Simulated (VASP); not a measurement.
# SiNi3 (Fm-3m) in VASP: single point with PBEsol

Aim: the single point of SiNi3 with PBEsol.

Everything below comes from runs of VASP 6.6.1. Logs are shortened: lines on timing, memory, paths and dates and some standing lists are left out, and cuts for length are marked.

### Step 1. The cell of the first run

It takes space group Fm-3m (No. 225, cubic). The conventional cell has a = 5.631 Å, b = 5.631 Å, c = 5.631 Å, α = 90.00°, β = 90.00°, γ = 90.00°. Ni (site symmetry m-3m) has 8 Ni at 2.44 Å and 6 Si at 2.82 Å within 3.2 Å. Within 3.2 Å of Ni (site symmetry -43m) lie 10 Ni at 2.44 to 2.82 Å and 4 Si at 2.44 Å. Within 3.2 Å of Si (site symmetry m-3m) lie 14 Ni at 2.44 to 2.82 Å.

### Step 2. Single point, PBEsol, collinear spin, ferromagnetic start

INCAR reads:

```
SYSTEM = SiNi3
PREC = Accurate
ENCUT = 520
EDIFF = 1E-6
ISMEAR = 0
SIGMA = 0.1
LREAL = .FALSE.
LASPH = .TRUE.
NELM = 150
ALGO = Fast
ISIF = 2
LWAVE = .FALSE.
LCHARG = .FALSE.
ISPIN = 2
MAGMOM = 2 2 2 0
LORBIT = 11
LMAXMIX = 4
GGA = PS
NBANDS = 29
```

KPOINTS reads:

```
regular mesh
0
G
  6 6 6
  0 0 0
```

POSCAR reads:

```
SiNi3
1.0
    0.0000000000      2.8156195108      2.8156195108
    2.8156195108      0.0000000000      2.8156195108
    2.8156195108      2.8156195108      0.0000000000
Ni Si
3 1
Direct
    0.5000000000      0.5000000000      0.5000000000
    0.2500000000      0.2500000000      0.2500000000
    0.7500000000      0.7500000000      0.7500000000
    0.0000000000      0.0000000000      0.0000000000
```

Potentials or basis: VASP PAW PBE potentials, release 64 (Ni, Si).

On the command line:

```console
> cat potpaw_PBE.64/Ni/POTCAR potpaw_PBE.64/Si/POTCAR > POTCAR
> mpirun -np 1 vasp_std > vasp.out
```

OUTCAR:

```text
SYSTEM = SiNi3
   PREC = Accurate
   ENCUT = 520
   EDIFF = 1E-6
   ISMEAR = 0
   LREAL = .FALSE.
   LASPH = .TRUE.
   NELM = 150
   ISIF = 2
   ISPIN = 2
   LORBIT = 11
   GGA = PS

 ion  position               nearest neighbor table
   1  0.500  0.500  0.500-   2 2.44   2 2.44   2 2.44   2 2.44   3 2.44   3 2.44   3 2.44   3 2.44
                             4 2.82   4 2.82   4 2.82   4 2.82   4 2.82   4 2.82
   2  0.250  0.250  0.250-   4 2.44   4 2.44   4 2.44   1 2.44   4 2.44   1 2.44   1 2.44   1 2.44
                             3 2.82   3 2.82   3 2.82   3 2.82   3 2.82   3 2.82
   3  0.750  0.750  0.750-   1 2.44   1 2.44   1 2.44   1 2.44   4 2.44   4 2.44   4 2.44   4 2.44
                             2 2.82   2 2.82   2 2.82   2 2.82   2 2.82   2 2.82
   4  0.000  0.000  0.000-   3 2.44   3 2.44   3 2.44   2 2.44   3 2.44   2 2.44   2 2.44   2 2.44
                             1 2.82   1 2.82   1 2.82   1 2.82   1 2.82   1 2.82

  LATTYP: Found a face centered cubic cell.
 ALAT       =     5.6312390216

  Lattice vectors:

 A1 = (   0.0000000000,   2.8156195108,   2.8156195108)
 A2 = (   2.8156195108,   0.0000000000,   2.8156195108)
 A3 = (   2.8156195108,   2.8156195108,   0.0000000000)

Analysis of symmetry for initial positions (statically):
=====================================================================
 Subroutine PRICEL returns:
 Original cell was already a primitive cell.

 Routine SETGRP: Setting up the symmetry group for a
 face centered cubic supercell.

 Subroutine GETGRP returns: Found 48 space group operations
 (whereof 48 operations were pure point group operations)
 out of a pool of 48 trial point group operations.

The static configuration has the point symmetry O_h .

Analysis of symmetry for dynamics (positions and initial velocities):
=====================================================================
 Subroutine PRICEL returns:
 Original cell was already a primitive cell.

 Routine SETGRP: Setting up the symmetry group for a
 face centered cubic supercell.

 Subroutine GETGRP returns: Found 48 space group operations
 (whereof 48 operations were pure point group operations)
 out of a pool of 48 trial point group operations.

The dynamic configuration has the point symmetry O_h .

Analysis of structural, dynamic, and magnetic symmetry:
=====================================================================
 Subroutine PRICEL returns:
 Original cell was already a primitive cell.

 Routine SETGRP: Setting up the symmetry group for a
 face centered cubic supercell.

 Subroutine GETGRP returns: Found 48 space group operations
 (whereof 48 operations were pure point group operations)
 out of a pool of 48 trial point group operations.

The overall configuration has the point symmetry O_h .

 Subroutine INISYM returns: Found 48 space group operations
 (whereof 48 operations are pure point group operations),
 and found     1 'primitive' translations

----------------------------------------------------------------------------------------

                                     Primitive cell

  volume of cell :      44.6428

  direct lattice vectors                    reciprocal lattice vectors
     0.000000000  2.815619511  2.815619511    -0.177580812  0.177580812  0.177580812
     2.815619511  0.000000000  2.815619511     0.177580812 -0.177580812  0.177580812
     2.815619511  2.815619511  0.000000000     0.177580812  0.177580812 -0.177580812

  length of vectors
     3.981887299  3.981887299  3.981887299     0.307578989  0.307578989  0.307578989

  position of ions in fractional coordinates (direct lattice)
     0.500000000  0.500000000  0.500000000
     0.250000000  0.250000000  0.250000000
     0.750000000  0.750000000  0.750000000
     0.000000000  0.000000000  0.000000000

  ion indices of the primitive-cell ions
   primitive index   ion index
                 1           1
                 2           2
                 3           3
                 4           4

----------------------------------------------------------------------------------------

 KPOINTS: regular mesh

Automatic generation of k-mesh.
 Grid dimensions read from file:
[... 24 lines left out ...]
  0.333333  0.000000  0.000000      8.000000
  0.500000  0.000000  0.000000      4.000000
  0.166667  0.166667  0.000000      6.000000
  0.333333  0.166667  0.000000     24.000000
[... 8 lines left out ...]
 -0.333333  0.333333  0.166667     24.000000
 -0.333333  0.500000  0.166667     12.000000
   k-points           NKPTS =     16   k-points in BZ     NKDIM =     16   number of bands    NBANDS=     29
   number of dos      NEDOS =    301   number of ions     NIONS =      4
   total plane-waves  NPLWV =  27000
   dimension x,y,z NGX =    30 NGY =   30 NGZ =   30
   dimension x,y,z NGXF=    60 NGYF=   60 NGZF=   60
   ions per type =               3   1
   NGX,Y,Z   is equivalent  to a cutoff of  12.53, 12.53, 12.53 a.u.
   NGXF,Y,Z  is equivalent  to a cutoff of  25.05, 25.05, 25.05 a.u.
 SYSTEM =  SiNi3
   PREC   = accura    normal or accurate (medium, high low for compatibility)
   ISTART =      0    job   : 0-new  1-cont  2-samecut
   ICHARG =      2    charge: 1-file 2-atom 10-const
   ISPIN  =      2    spin polarized calculation?
   LNONCOLLINEAR =      F non collinear calculations
   LSORBIT =      F    spin-orbit coupling
   LASPH  =      T    aspherical Exc in radial PAW
   ENCUT  =  520.0 eV  38.22 Ry    6.18 a.u.   7.40  7.40  7.40*2*pi/ulx,y,z
   NELM   =    150;   NELMIN=  2; NELMDL= -5     # of ELM steps
   EDIFF  = 0.1E-05   stopping-criterion for ELM
   LREAL  =      F    real-space projection
   EDIFFG = 0.1E-04   stopping-criterion for IOM
   NSW    =      0    number of steps for IOM
   IBRION =     -1    ionic relax: 0-MD 1-quasi-New 2-CG
   NFREE  =      0    steps in history (QN), initial steepest desc. (CG)
   ISIF   =      2    stress and relaxation
   ISYM   =      2    0-nonsym 1-usesym 2-fastsym
   POTIM  = 0.5000    time-step for ionic-motion
   TEBEG  =    0.0;   TEEND  =   0.0 temperature during run
   PSTRESS=    0.0 pullay stress
   NELECT =      34.0000    total number of electrons
   NUPDOWN=      -1.0000    fix difference up-down
   EMIN   =  10.00;   EMAX   =-10.00  energy-range for DOS
   EFERMI =   0.00;   METHOD = LEGACY
   ISMEAR =     0;   SIGMA  =   0.10  broadening in eV -4-tet -1-fermi 0-gaus
   EFERMI_NEDOS =   21; number of points for ismear=-14 and -15
   IALGO  =     68    algorithm
   IMIX   =      4    mixing-type and parameters
     AMIX     =   0.40;   BMIX     =  1.00
     AMIX_MAG =   1.60;   BMIX_MAG =  1.00
  volume/ion in A,a.u.               =      11.16        75.32
  Fermi-wavevector in a.u.,A,eV,Ry     =   1.495032  2.825201 30.410665  2.235121
  Thomas-Fermi vector in A             =   2.607229
   LORBIT       =     11    0 simple, 1 ext, 2 COOP (PROOUT), +10 PAW based schemes
   GGA     = PS    functional components
   LHFCALC =     F    Hartree Fock is set to
   AEXX    =    0.0000 exact exchange contribution
   IVDW    =     0    specifies the selected vdW correction
   LEPSILON=     F    determine dielectric tensor
   LRPA    =     F    only Hartree local field effects (RPA)
 spin polarized calculation
 RMM-DIIS sequential band-by-band and
 Gauss-broadening in eV      SIGMA  =   0.10
  energy-cutoff  :      520.00
  volume of cell :       44.64
 maximum number of plane-waves:      1243
 NGX is ok and might be reduce to    30
   NGX = 15   NGY = 15   NGZ = 15

 number of electron      34.0000002 magnetization       0.0001731

 number of electron      34.0000002 magnetization      -0.0005066

 Free energy of the ion-electron system (eV)
  ---------------------------------------------------
  ext. energy  EPLUGINS =         0.00000000
  ---------------------------------------------------
  free energy    TOTEN  =       -25.80167536 eV

  energy without entropy =      -25.78458277  energy(sigma->0) =      -25.79312906

 E-fermi :  10.1794     XC(G=0): -13.0368

 val. band max:       10.1686398053   @ k =   0.5000   0.3333   0.0000
 cond. band min:      10.2245800425   @ k =   0.5000   0.3333   0.1667
 fundamental gap:      0.0559402372
 Fermi energy:        10.1793702207

 spin component 1

 k-point     1 :       0.0000    0.0000    0.0000
  band No.  band energies     occupation
      1      -1.5176      1.00000
      2       6.0022      1.00000
      3       6.0022      1.00000
      4       6.0022      1.00000
      5       6.4065      1.00000
      6       6.4065      1.00000
[... 501 lines left out ...]
     28      25.7741      0.00000
     29      27.3799      0.00000
 Fermi energy:        10.1793702207

 spin component 2

 k-point     1 :       0.0000    0.0000    0.0000
  band No.  band energies     occupation
      1      -1.5176      1.00000
      2       6.0021      1.00000
      3       6.0021      1.00000
      4       6.0021      1.00000
      5       6.4063      1.00000
      6       6.4063      1.00000
[... 501 lines left out ...]
     28      25.7741      0.00000
     29      27.4293      0.00000

------------------------ aborting loop because EDIFF is reached ----------------------------------------

  FORCE on cell =-STRESS in cart. coord.  units (eV):
  Direction    XX          YY          ZZ          XY          YZ          ZX
  --------------------------------------------------------------------------------------
  -------------------------------------------------------------------------------------
  Total       -3.6317186     -3.6317186     -3.6317186     -0.0000000     -0.0000000      0.0000000
  in kB     -130.3379484   -130.3379484   -130.3379484     -0.0000000     -0.0000000      0.0000000
  external PRESSURE =    -130.3379484 kB  Pullay stress =       0.0000000 kB

 VOLUME and BASIS-vectors are now :
 -----------------------------------------------------------------------------
  energy-cutoff  :      520.00
  volume of cell :       44.64
      direct lattice vectors                 reciprocal lattice vectors
     0.000000000  2.815619511  2.815619511    -0.177580812  0.177580812  0.177580812
     2.815619511  0.000000000  2.815619511     0.177580812 -0.177580812  0.177580812
     2.815619511  2.815619511  0.000000000     0.177580812  0.177580812 -0.177580812

 POSITION                                       TOTAL-FORCE (eV/Angst)
 -----------------------------------------------------------------------------------
      2.81562      2.81562      2.81562        -0.000000     -0.000000     -0.000000
      1.40781      1.40781      1.40781        -0.000000      0.000000     -0.000000
      4.22343      4.22343      4.22343         0.000000     -0.000000      0.000000
      0.00000      0.00000      0.00000        -0.000000     -0.000000     -0.000000
 -----------------------------------------------------------------------------------
    total drift:                                0.000000     -0.000000      0.000000

  FREE ENERGIE OF THE ION-ELECTRON SYSTEM (eV)
  ---------------------------------------------------
  free  energy   TOTEN  =       -25.8016753638 eV

  energy  without entropy=      -25.7845827651  energy(sigma->0) =      -25.79312906

 total charge

# of ion       s       p       d       tot
------------------------------------------
    1        0.457   0.480   8.432   9.369
    2        0.460   0.530   8.444   9.434
    3        0.460   0.530   8.444   9.434
    4        0.706   0.826   0.000   1.532
--------------------------------------------------
tot          2.083   2.366  25.320  29.769

 magnetization (x)

# of ion       s       p       d       tot
------------------------------------------
    1        0.000   0.000  -0.000  -0.000
    2       -0.000  -0.000  -0.000  -0.000
    3       -0.000  -0.000  -0.000  -0.000
    4       -0.000  -0.000   0.000  -0.000
--------------------------------------------------
tot         -0.000  -0.000  -0.000  -0.000
```

Wall time 30 s (1 thread of Intel Xeon 6975P-C (Granite Rapids), shared host); peak memory 0.19 GiB.

Results:

```yaml
Free_energy: -25.8017 eV
Pressure: -13.0 GPa
Band_gap_on_the_k_mesh: zero (filled and empty bands overlap)
Net_moment: 0.00 μB per cell
Valence_electrons_inside_the_program's_atomic_spheres: Ni 9.37, 9.43; Si 1.53
```

Levels at points of the mesh, in eV from the Fermi level:
Spin up:
```
           k point  band 14  band 15  band 16  band 17  band 18  band 19
(0.00, 0.00, 0.00)    -0.75    -0.64    -0.64     3.19     3.51     3.51
(0.50, 0.00, 0.00)    -0.81    -0.67    -0.67    -0.45     3.02     3.02
(0.50, 0.50, 0.00)    -0.90    -0.79    -0.71    -0.54    -0.54    -0.39
```
Spin down:
| k point | band 12 | band 13 | band 14 | band 15 | band 16 | band 17 | band 18 | band 19 | band 20 | band 21 |
| --- | --- | --- | --- | --- | --- | --- | --- | --- | --- | --- |
| (0.00, 0.00, 0.00) | -1.16 | -0.75 | -0.75 | -0.64 | -0.64 | 3.19 | 3.51 | 3.51 | 3.51 | 4.89 |
| (0.50, 0.00, 0.00) | -1.99 | -0.81 | -0.81 | -0.67 | -0.67 | -0.45 | 3.02 | 3.02 | 3.18 | 3.82 |
| (0.50, 0.50, 0.00) | -1.56 | -1.27 | -0.90 | -0.79 | -0.71 | -0.54 | -0.54 | -0.39 | 2.95 | 3.78 |

Caveat: the starting moments collapsed, and a magnetic state may lie lower; the PAW data sets were made with another functional, which shifts forces and pressure a little.
